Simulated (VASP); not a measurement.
A run of VASP 6.6.1:

INCAR

```
PREC     = Accurate       # precision mode
ENCUT    = 520            # plane-wave cutoff, eV
EDIFF    = 1E-6           # SCF threshold, eV
ISMEAR   = 0              # smearing method
SIGMA    = 0.1            # smearing width, eV
LREAL    = False          # projectors in reciprocal space
LASPH    = True           # aspherical terms in the spheres
NELM     = 100            # most SCF steps
ALGO     = Fast           # electronic algorithm
ISIF     = 2              # what is computed and relaxed
LWAVE    = False          # write WAVECAR
LCHARG   = False          # write CHGCAR
GGA      = PS             # functional
NBANDS   = 44             # bands
```

File KPOINTS:

```
Automatic mesh
0
Gamma
  6 6 6
```

Contents of POSCAR:

```
SnAu5
1.0
    2.5460000000      1.4699337854      4.7776666667
   -2.5460000000      1.4699337854      4.7776666667
    0.0000000000     -2.9398675707      4.7776666667
Sn Au
1 5
Direct
    0.0000000000      0.0000000000      0.0000000000
    0.6693000000      0.6693000000      0.6693000000
    0.3307000000      0.3307000000      0.3307000000
    0.5000000000      0.1736500000      0.8263500000
    0.8263500000      0.5000000000      0.1736500000
    0.1736500000      0.8263500000      0.5000000000
```

Potentials or basis: VASP PAW PBE potentials, release 64 (Sn_d, Au).

Launch:

```bash
$ cat potpaw_PBE.64/Sn_d/POTCAR potpaw_PBE.64/Au/POTCAR > POTCAR
$ mpirun -np 1 vasp_std > vasp.out
```

Hardware: 1 thread of AMD EPYC 9R14 (Zen 4), on a shared host.

Problem. How long does it take, and how much memory?

Solution. Wall time 2.5 min on 1 thread of AMD EPYC 9R14 (Zen 4), on a shared host, peak memory 0.29 GiB. Counts: scf iterations 15, k points 32.
